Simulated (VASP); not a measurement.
VASP 6.6.1 run: TlF

INCAR

```
SIGMA = 0.3
LCHARG = .FALSE.
LREAL = .FALSE.
NSW = 0
EDIFF = 1E-7
NELECT = 20.5
ISIF = 2
NBANDS = 17
LWAVE = .FALSE.
PREC = Accurate
IBRION = -1
NELM = 120
ENCUT = 520
GGA = PE
LASPH = .TRUE.
ISMEAR = 1
```

KPOINTS

```
KPOINTS created by Atomic Simulation Environment
0
Gamma
8 8 8
0 0 0
```

POSCAR

```
Tl F
 1.0000000000000000
     0.0000000000000000    2.7563566042000001    2.8861810003000001
     2.7563566042000001    0.0000000000000000    2.8861810003000001
     2.7563566042000001    2.7563566042000001    0.0000000000000000
 Tl  F
   1   1
Cartesian
  0.0000000000000000  0.0000000000000000  0.0000000000000000
  2.7563566042000001  2.7563566042000001  2.8861810003000001
```

The recommended PBE PAW datasets give the neutral cell 20 valence electrons.

Command

```
mpirun -np 1 vasp_std
```

OSZICAR

```
N       E                     dE             d eps       ncg     rms          rms(c)
DAV:   1     0.107068761590E+03    0.10707E+03   -0.11075E+04  2094   0.110E+03
DAV:   2    -0.315254103843E+01   -0.11022E+03   -0.10772E+03  2304   0.269E+02
DAV:   3    -0.623221058135E+01   -0.30797E+01   -0.30710E+01  2390   0.415E+01
DAV:   4    -0.624679145708E+01   -0.14581E-01   -0.14580E-01  2567   0.318E+00
DAV:   5    -0.624691173411E+01   -0.12028E-03   -0.12028E-03  2514   0.286E-01    0.656E+00
DAV:   6    -0.495223154064E+01    0.12947E+01   -0.55687E+00  2059   0.193E+01    0.327E+00
DAV:   7    -0.490941710346E+01    0.42814E-01   -0.40526E-01  2108   0.393E+00    0.155E+00
DAV:   8    -0.488566073213E+01    0.23756E-01   -0.84465E-02  2156   0.232E+00    0.375E-01
DAV:   9    -0.488428753329E+01    0.13732E-02   -0.84087E-03  2372   0.559E-01    0.843E-02
DAV:  10    -0.488451161106E+01   -0.22408E-03   -0.82079E-04  2157   0.247E-01    0.388E-02
DAV:  11    -0.488444827112E+01    0.63340E-04   -0.10117E-04  2262   0.796E-02    0.189E-02
DAV:  12    -0.488444571795E+01    0.25532E-05   -0.41825E-05  2178   0.518E-02    0.395E-03
DAV:  13    -0.488444629308E+01   -0.57513E-06   -0.43630E-06  2350   0.153E-02    0.404E-03
DAV:  14    -0.488444594834E+01    0.34475E-06   -0.82783E-07  2217   0.623E-03    0.100E-03
DAV:  15    -0.488444586535E+01    0.82982E-07   -0.10704E-07  1158   0.263E-03
   1 F= -.48844459E+01 E0= -.48842725E+01  d E =-.520103E-03
```

Standard output (part)

```
POSCAR found type information on POSCAR TlF
 POSCAR found :  2 types and       2 ions
 LDA part: xc-table for (Slater+PW92), standard interpolation
 POSCAR, INCAR and KPOINTS ok, starting setup
 WAVECAR not read
 entering main loop
 the old and the new charge density differ
    0.656E+00
```

From OUTCAR

```
k-points           NKPTS =     59   k-points in BZ     NKDIM =     59   number of bands    NBANDS=     17

   NELECT =      20.5000    total number of electrons

   dimension x,y,z NGX =    30 NGY =   30 NGZ =   30
   dimension x,y,z NGXF=    60 NGYF=   60 NGZF=   60

  energy-cutoff  :      520.00
  volume of cell :       43.86
      direct lattice vectors                 reciprocal lattice vectors
     0.000000000  2.756356604  2.886181000    -0.181398880  0.181398880  0.173239308
     2.756356604  0.000000000  2.886181000     0.181398880 -0.181398880  0.173239308
     2.756356604  2.756356604  0.000000000     0.181398880  0.181398880 -0.173239308

 k-points in reciprocal lattice and weights: KPOINTS created by Atomic Simulation Env
   0.00000000  0.00000000  0.00000000       0.002
   0.12500000 -0.00000000  0.00000000       0.016
   0.25000000 -0.00000000  0.00000000       0.016
   0.37500000 -0.00000000  0.00000000       0.016
   0.50000000 -0.00000000  0.00000000       0.008
   0.12500000  0.12500000  0.00000000       0.004
   0.25000000  0.12500000  0.00000000       0.016
   0.37500000  0.12500000  0.00000000       0.016
   ...

 E-fermi :   5.4475

 k-point     1 :       0.0000    0.0000    0.0000
  band No.  band energies     occupation
      1     -18.9081      2.00000
      2      -7.3318      2.00000
      3      -7.3087      2.00000
      4      -7.3087      2.00000
      5      -7.2271      2.00000
      6      -7.1781      2.00000
      7      -2.8643      2.00000
      8      -0.4451      2.00000
      9      -0.4451      2.00000
     10      -0.3291      2.00000
     11      11.4270     -0.00000
     12      12.0201      0.00000
     13      12.0201      0.00000
     14      13.8572      0.00000
     15      15.0114      0.00000
     16      15.0742      0.00000
     17      15.0742      0.00000

 k-point     2 :       0.1250   -0.0000    0.0000
  band No.  band energies     occupation
      1     -18.8977      2.00000
      2      -7.3252      2.00000
      3      -7.3076      2.00000
      4      -7.2970      2.00000
      5      -7.2321      2.00000
      6      -7.1928      2.00000
      7      -2.9192      2.00000
      8      -0.4008      2.00000
      9      -0.3433      2.00000
     10      -0.1493      2.00000
     11       9.8690     -0.00000
     12      11.1389     -0.00000
     13      11.5305      0.00000
     14      13.2879      0.00000
     15      15.4990      0.00000
     16      15.5174      0.00000
     17      16.2435      0.00000

 k-point     3 :       0.2500   -0.0000    0.0000
  band No.  band energies     occupation
      1     -18.8732      2.00000
      2      -7.3342      2.00000
      3      -7.3207      2.00000
      4      -7.2933      2.00000
      5      -7.2083      2.00000
      6      -7.2025      2.00000
      7      -2.9863      2.00000
      8      -0.2920      2.00000
      9      -0.2691      2.00000
     10       0.4965      2.00000
     11       7.2453     -0.00000
     12      10.1633     -0.00000
     13      10.6412     -0.00000
     14      12.9941      0.00000
     15      16.2674      0.00000
     16      16.3474      0.00000
     17      17.1796      0.00000

 ...

  Total        5.0519291      5.0519291      4.4120908      0.0000000      0.0000000     -0.0000000
  in kB      184.5625003    184.5625003    161.1872389      0.0000000      0.0000000     -0.0000000
  external PRESSURE =     176.7707465 kB  Pullay stress =       0.0000000 kB

 POSITION                                       TOTAL-FORCE (eV/Angst)
 -----------------------------------------------------------------------------------
      0.00000      0.00000      0.00000         0.000000     -0.000000     -0.000000
      2.75636      2.75636      2.88618         0.000000      0.000000      0.000000
 -----------------------------------------------------------------------------------
    total drift:                                0.000000      0.000000      0.000000

  FREE ENERGIE OF THE ION-ELECTRON SYSTEM (eV)
  ---------------------------------------------------
  free  energy   TOTEN  =        -4.8844458654 eV

  energy  without entropy=       -4.8839257622  energy(sigma->0) =       -4.88427250
```

It converged. Results: pressure 17.7 GPa.

The cell is charged and sits in a uniform background.

On sound settings PBE gives a gap of 2.08 eV on its mesh and a pressure of 1.6 GPa for the intended cell.

The run took about 37 s on one core of a shared host (Intel Xeon Platinum 8488C) and held 0.19 GiB at most.
